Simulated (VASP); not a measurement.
# AlRh (Pm-3m) in VASP: a series of runs, part 2 of 2

VASP 6.6.1. The steps go on from the part before.

### 3 Relaxation of cell and atoms, PBEsol

This run uses another cell than the first one, of 13.20 Å³/atom.

File INCAR:

```
SYSTEM = AlRh
PREC = Accurate
ENCUT = 500
EDIFF = 1E-7
ISMEAR = -1
SIGMA = 0.08
LREAL = .False.
LASPH = .True.
NELM = 120
ALGO = Normal
ISIF = 3
LWAVE = .False.
LCHARG = .False.
GGA = PS
IBRION = 2
NSW = 100
EDIFFG = -0.002
GGA_COMPAT = .False.
NELMIN = 4
```

File KPOINTS:

```
Automatic mesh
0
Gamma
  12 12 12
  0 0 0
```

File POSCAR:

```
AlRh
1.0
    2.9773224700      0.0000000000      0.0000000000
    0.0000000000      2.9773224700      0.0000000000
    0.0000000000      0.0000000000      2.9773224700
Al Rh
1 1
Direct
    0.0000000000      0.0000000000      0.0000000000
    0.5000000000      0.5000000000      0.5000000000
```

Potentials or basis: VASP PAW PBE potentials, release 64 (Al, Rh_pv).

Launch:

```console
$ cat potpaw_PBE.64/Al/POTCAR potpaw_PBE.64/Rh_pv/POTCAR > POTCAR
$ mpirun -np 1 vasp_std > vasp.out
```

OUTCAR:

```text
SYSTEM = AlRh
   PREC = Accurate
   ENCUT = 500
   EDIFF = 1E-7
   ISMEAR = -1
   LREAL = .False.
   LASPH = .True.
   NELM = 120
   ISIF = 3
   GGA = PS
   IBRION = 2
   NSW = 100
   EDIFFG = -0.002
   NELMIN = 4

 ion  position               nearest neighbor table
   1  0.000  0.000  0.000-   2 2.58   2 2.58   2 2.58   2 2.58   2 2.58   2 2.58   2 2.58   2 2.58

   2  0.500  0.500  0.500-   1 2.58   1 2.58   1 2.58   1 2.58   1 2.58   1 2.58   1 2.58   1 2.58

  LATTYP: Found a simple cubic cell.
 ALAT       =     2.9773224700

  Lattice vectors:

 A1 = (   2.9773224700,   0.0000000000,   0.0000000000)
 A2 = (   0.0000000000,   2.9773224700,   0.0000000000)
 A3 = (   0.0000000000,   0.0000000000,   2.9773224700)

Analysis of symmetry for initial positions (statically):
=====================================================================
[... 270 lines left out ...]
      7       9.9146      2.00000
      8       9.9146      2.00000
      9       9.9146      2.00000
     10      16.6777      0.00000
     11      16.6777      0.00000
     12      16.6777      0.00000
     13      21.2328      0.00000
[... 354 lines left out ...]
  band No.  band energies     occupation
      1     -35.1975      2.00000
      2     -35.1675      2.00000
      3     -35.0473      2.00000
      4       4.4109      2.00000
      5       6.3543      2.00000
      6       8.2622      2.00000
      7       8.6559      2.00000
      8       8.7313      2.00000
      9       9.0297      2.00000
     10      11.8908      0.08423
     11      15.7761      0.00000
     12      17.5527      0.00000
     13      21.8490      0.00000

 [... further k-points ...]

------------------------ aborting loop because EDIFF is reached ----------------------------------------

  FORCE on cell =-STRESS in cart. coord.  units (eV):
  Direction    XX          YY          ZZ          XY          YZ          ZX
  --------------------------------------------------------------------------------------
  -------------------------------------------------------------------------------------
  Total        0.0005532      0.0005532      0.0005532     -0.0000000      0.0000000     -0.0000000
  in kB        0.0337299      0.0337299      0.0337299     -0.0000000      0.0000000     -0.0000000
  external PRESSURE =       0.0337299 kB  Pullay stress =       0.0000000 kB
[... 17 lines left out ...]
  FREE ENERGIE OF THE ION-ELECTRON SYSTEM (eV)
  ---------------------------------------------------
  free  energy   TOTEN  =       -14.4153291955 eV

  energy  without entropy=      -14.4030636890  energy(sigma->0) =      -14.40919644

 reached required accuracy - stopping structural energy minimisation
```

OSZICAR:

```text
N       E                     dE             d eps       ncg     rms          rms(c)
DAV:   1     0.121350284199E+03    0.12135E+03   -0.10725E+04  2296   0.134E+03
[... 26 lines left out ...]
DAV:   2    -0.144190303732E+02    0.16364E-01   -0.12130E-01  2239   0.434E+00    0.475E-01
DAV:   3    -0.144154428392E+02    0.35875E-02   -0.10172E-02  2224   0.128E+00    0.901E-02
DAV:   4    -0.144153290763E+02    0.11376E-03   -0.46132E-04  2249   0.156E-01    0.186E-02
DAV:   5    -0.144153292215E+02   -0.14526E-06   -0.13929E-05  2369   0.405E-02    0.116E-02
DAV:   6    -0.144153292420E+02   -0.20477E-07   -0.16549E-06  2344   0.163E-02    0.201E-03
DAV:   7    -0.144153291155E+02    0.12650E-06   -0.49596E-08  1377   0.261E-03    0.321E-04
DAV:   8    -0.144153291955E+02   -0.80016E-07   -0.55877E-09  1112   0.835E-04
   3 F= -.14415329E+02 E0= -.14409196E+02  d E =-.340959E-03
```

Wall time 38 s (1 thread of Intel Xeon 8481C, shared host); peak memory 0.16 GiB.

Results:

```
Free energy                           : -14.4153 eV
Relaxed volume                        : 13.14 Å³/atom
Relaxed cell                          : a = 2.973 Å, b = 2.973 Å, c = 2.973 Å, α = 90.00°, β = 90.00°, γ = 90.00°
Space group after relaxing (to 0.1 Å) : Pm-3m (No. 221)
Energy gained by relaxing             : 0.2 meV/atom
Ionic steps                           : 3
Pressure after relaxing               : 0.0 GPa
Band gap on the k mesh                : zero (bands 9 and 10 overlap by 2.57 eV)
```

Step by step:
```csv
step,energy change (eV),largest force (eV/Å),pressure (GPa),volume (Å³)
1,0.0000,0.0000,-0.92,26.39
2,0.0004,0.0000,1.42,26.10
3,-0.0003,0.0000,0.00,26.28
```

Final structure:
```xyz
2
Lattice="2.9729 0.0000 0.0000 0.0000 2.9729 0.0000 0.0000 0.0000 2.9729" Properties=species:S:1:pos:R:3 pbc="T T T"
Al    0.0000    0.0000    0.0000
Rh    1.4865    1.4865    1.4865
```

Caveat: the PAW data sets were made with another functional, which shifts forces and pressure a little.
